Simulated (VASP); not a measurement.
# SnAs (Fm-3m) in VASP: single point with PBEsol

Aim: the single point of SnAs with PBEsol.

All numbers are computed with VASP 6.6.1; they aren't measurements. Logs are shortened: lines on timing, memory, paths and dates and some standing lists are left out, and cuts for length are marked.

## (1) The cell of the first run

It takes space group Fm-3m (No. 225, cubic). Conventional cell: a = 5.681 Å, b = 5.681 Å, c = 5.681 Å, α = 90.00°, β = 90.00°, γ = 90.00°. Within 3.7 Å of Sn (site symmetry m-3m) lie 6 As at 2.84 Å. Within 3.7 Å of As (site symmetry m-3m) lie 6 Sn at 2.84 Å.

## (2) Single point, PBEsol

Contents of INCAR:

```
PREC     = Accurate       # precision mode
ENCUT    = 520            # plane-wave cutoff, eV
EDIFF    = 1E-7           # SCF threshold, eV
ISMEAR   = 0              # smearing method
SIGMA    = 0.15           # smearing width, eV
LREAL    = F              # projectors in reciprocal space
LASPH    = T              # aspherical terms in the spheres
NELM     = 60             # most SCF steps
ALGO     = Normal         # electronic algorithm
ISIF     = 2              # what is computed and relaxed
LWAVE    = F              # write WAVECAR
LCHARG   = F              # write CHGCAR
GGA      = PS             # functional
NBANDS   = 16             # bands
```

Contents of KPOINTS:

```
regular mesh
0
Gamma
  16 16 16
```

Contents of POSCAR:

```
SnAs
1.0
    0.0000000000      2.8405000000      2.8405000000
    2.8405000000      0.0000000000      2.8405000000
    2.8405000000      2.8405000000      0.0000000000
Sn As
1 1
Direct
    0.0000000000      0.0000000000      0.0000000000
    0.5000000000      0.5000000000      0.5000000000
```

Potentials or basis: VASP PAW PBE potentials, release 64 (Sn_d, As).

The run is started by

```sh
$ cat potpaw_PBE.64/Sn_d/POTCAR potpaw_PBE.64/As/POTCAR > POTCAR
$ mpirun -np 1 vasp_std > vasp.out
```

OUTCAR:

```text
PREC = Accurate
   ENCUT = 520
   EDIFF = 1E-7
   ISMEAR = 0
   LREAL = F
   LASPH = T
   NELM = 60
   ISIF = 2
   GGA = PS

 ion  position               nearest neighbor table
   1  0.000  0.000  0.000-   2 2.84   2 2.84   2 2.84   2 2.84   2 2.84   2 2.84
   2  0.500  0.500  0.500-   1 2.84   1 2.84   1 2.84   1 2.84   1 2.84   1 2.84

  LATTYP: Found a face centered cubic cell.
 ALAT       =     5.6810000000

  Lattice vectors:

 A1 = (   0.0000000000,   2.8405000000,   2.8405000000)
 A2 = (   2.8405000000,   0.0000000000,   2.8405000000)
 A3 = (   2.8405000000,   2.8405000000,   0.0000000000)

Analysis of symmetry for initial positions (statically):
=====================================================================
 Subroutine PRICEL returns:
 Original cell was already a primitive cell.

 Routine SETGRP: Setting up the symmetry group for a
 face centered cubic supercell.

 Subroutine GETGRP returns: Found 48 space group operations
 (whereof 48 operations were pure point group operations)
 out of a pool of 48 trial point group operations.

The static configuration has the point symmetry O_h .

Analysis of symmetry for dynamics (positions and initial velocities):
=====================================================================
 Subroutine PRICEL returns:
 Original cell was already a primitive cell.

 Routine SETGRP: Setting up the symmetry group for a
 face centered cubic supercell.

 Subroutine GETGRP returns: Found 48 space group operations
 (whereof 48 operations were pure point group operations)
 out of a pool of 48 trial point group operations.

The dynamic configuration has the point symmetry O_h .

 Subroutine INISYM returns: Found 48 space group operations
 (whereof 48 operations are pure point group operations),
 and found     1 'primitive' translations

----------------------------------------------------------------------------------------

                                     Primitive cell

  volume of cell :      45.8368

  direct lattice vectors                    reciprocal lattice vectors
     0.000000000  2.840500000  2.840500000    -0.176025348  0.176025348  0.176025348
     2.840500000  0.000000000  2.840500000     0.176025348 -0.176025348  0.176025348
     2.840500000  2.840500000  0.000000000     0.176025348  0.176025348 -0.176025348

  length of vectors
[... 80 lines left out ...]
   ENCUT  =  520.0 eV  38.22 Ry    6.18 a.u.   7.47  7.47  7.47*2*pi/ulx,y,z
   NELM   =     60;   NELMIN=  2; NELMDL= -5     # of ELM steps
   EDIFF  = 0.1E-06   stopping-criterion for ELM
   LREAL  =      F    real-space projection
   EDIFFG = 0.1E-05   stopping-criterion for IOM
   NSW    =      0    number of steps for IOM
   IBRION =     -1    ionic relax: 0-MD 1-quasi-New 2-CG
   NFREE  =      0    steps in history (QN), initial steepest desc. (CG)
   ISIF   =      2    stress and relaxation
   ISYM   =      2    0-nonsym 1-usesym 2-fastsym
   POTIM  = 0.5000    time-step for ionic-motion
   TEBEG  =    0.0;   TEEND  =   0.0 temperature during run
   PSTRESS=    0.0 pullay stress
   NELECT =      19.0000    total number of electrons
   NUPDOWN=      -1.0000    fix difference up-down
   EMIN   =  10.00;   EMAX   =-10.00  energy-range for DOS
   EFERMI =   0.00;   METHOD = LEGACY
   ISMEAR =     0;   SIGMA  =   0.15  broadening in eV -4-tet -1-fermi 0-gaus
   EFERMI_NEDOS =   21; number of points for ismear=-14 and -15
   IALGO  =     38    algorithm
   IMIX   =      4    mixing-type and parameters
     AMIX     =   0.40;   BMIX     =  1.00
     AMIX_MAG =   1.60;   BMIX_MAG =  1.00
  volume/ion in A,a.u.               =      22.92       154.66
  Fermi-wavevector in a.u.,A,eV,Ry     =   1.220641  2.306677 20.272193  1.489964
  Thomas-Fermi vector in A             =   2.355851
   LORBIT       =      0    0 simple, 1 ext, 2 COOP (PROOUT), +10 PAW based schemes
   GGA     = PS    functional components
   LHFCALC =     F    Hartree Fock is set to
   AEXX    =    0.0000 exact exchange contribution
   IVDW    =     0    specifies the selected vdW correction
   LEPSILON=     F    determine dielectric tensor
   LRPA    =     F    only Hartree local field effects (RPA)
 non-spin polarized calculation
 Gauss-broadening in eV      SIGMA  =   0.15
  energy-cutoff  :      520.00
  volume of cell :       45.84
 maximum number of plane-waves:      1254
 NGX is ok and might be reduce to    30
   NGX = 15   NGY = 15   NGZ = 15

 number of electron      18.9999997 magnetization

 Free energy of the ion-electron system (eV)
  ---------------------------------------------------
  ext. energy  EPLUGINS =         0.00000000
  ---------------------------------------------------
  free energy    TOTEN  =        -9.54083468 eV

  energy without entropy =       -9.53300994  energy(sigma->0) =       -9.53692231

 E-fermi :   7.1408     XC(G=0): -10.5660

 val. band max:        7.1172997782   @ k =   0.4375   0.2500   0.1250
 cond. band min:       7.2531493563   @ k =  -0.4375   0.3750   0.1875
 fundamental gap:      0.1358495781
 Fermi energy:         7.1407729245

 k-point     1 :       0.0000    0.0000    0.0000
  band No.  band energies     occupation
      1     -14.2801      2.00000
      2     -14.2801      2.00000
      3     -14.2678      2.00000
      4     -14.2678      2.00000
      5     -14.2678      2.00000
      6      -6.1847      2.00000
[... 433 lines left out ...]
      3     -14.2677      2.00000
      4     -14.2663      2.00000
      5     -14.2650      2.00000
      6      -6.0565      2.00000
[... 8 lines left out ...]
     15      13.3157      0.00000
     16      13.8293      0.00000

 [... further k-points ...]

------------------------ aborting loop because EDIFF is reached ----------------------------------------

  FORCE on cell =-STRESS in cart. coord.  units (eV):
  Direction    XX          YY          ZZ          XY          YZ          ZX
  --------------------------------------------------------------------------------------
  -------------------------------------------------------------------------------------
  Total        0.3983619      0.3983619      0.3983619      0.0000000      0.0000000      0.0000000
  in kB       13.9243193     13.9243193     13.9243193      0.0000000      0.0000000      0.0000000
  external PRESSURE =      13.9243193 kB  Pullay stress =       0.0000000 kB

 VOLUME and BASIS-vectors are now :
 -----------------------------------------------------------------------------
  energy-cutoff  :      520.00
  volume of cell :       45.84
      direct lattice vectors                 reciprocal lattice vectors
     0.000000000  2.840500000  2.840500000    -0.176025348  0.176025348  0.176025348
     2.840500000  0.000000000  2.840500000     0.176025348 -0.176025348  0.176025348
     2.840500000  2.840500000  0.000000000     0.176025348  0.176025348 -0.176025348

 POSITION                                       TOTAL-FORCE (eV/Angst)
 -----------------------------------------------------------------------------------
      0.00000      0.00000      0.00000        -0.000000      0.000000      0.000000
      2.84050      2.84050      2.84050         0.000000     -0.000000     -0.000000
 -----------------------------------------------------------------------------------
    total drift:                               -0.000000      0.000000      0.000000

  FREE ENERGIE OF THE ION-ELECTRON SYSTEM (eV)
  ---------------------------------------------------
  free  energy   TOTEN  =        -9.5408346762 eV

  energy  without entropy=       -9.5330099398  energy(sigma->0) =       -9.53692231
```

OSZICAR:

```text
N       E                     dE             d eps       ncg     rms          rms(c)
DAV:   1     0.114056946654E+03    0.11406E+03   -0.90861E+03  4752   0.147E+03
DAV:   2    -0.619325228210E+00   -0.11468E+03   -0.11135E+03  5056   0.359E+02
DAV:   3    -0.945518299281E+01   -0.88359E+01   -0.87699E+01  6056   0.830E+01
DAV:   4    -0.964639736797E+01   -0.19121E+00   -0.19119E+00  5520   0.131E+01
DAV:   5    -0.965301632675E+01   -0.66190E-02   -0.66189E-02  6584   0.230E+00    0.283E+00
DAV:   6    -0.955127942747E+01    0.10174E+00   -0.18462E-01  7096   0.458E+00    0.166E+00
DAV:   7    -0.954191737788E+01    0.93620E-02   -0.43618E-02  6280   0.167E+00    0.549E-01
DAV:   8    -0.954083667472E+01    0.10807E-02   -0.37771E-03  6072   0.656E-01    0.617E-02
DAV:   9    -0.954083745445E+01   -0.77973E-06   -0.27749E-04  6336   0.189E-01    0.576E-02
DAV:  10    -0.954083692891E+01    0.52555E-06   -0.22624E-05  5744   0.335E-02    0.303E-02
DAV:  11    -0.954083472525E+01    0.22037E-05   -0.82555E-06  6928   0.288E-02    0.293E-03
DAV:  12    -0.954083467616E+01    0.49094E-07   -0.77438E-07  5872   0.791E-03
   1 F= -.95408347E+01 E0= -.95369223E+01  d E =-.782474E-02
```

Run time: 93 s. Hardware: 1 thread of Intel Xeon 8259CL, shared host; peak memory 0.25 GiB.

Results:

- Free energy: -9.5408 eV
- Pressure: 1.4 GPa
- Band gap on the k mesh: zero (an odd number of electrons rules out a gap without spin polarisation)

Caveat: the PAW data sets were made with another functional, which shifts forces and pressure a little; spin-orbit coupling is left out, which moves the levels of the heavy elements.

The gap in the log of VASP goes by the Fermi energy; the results here count the filled bands.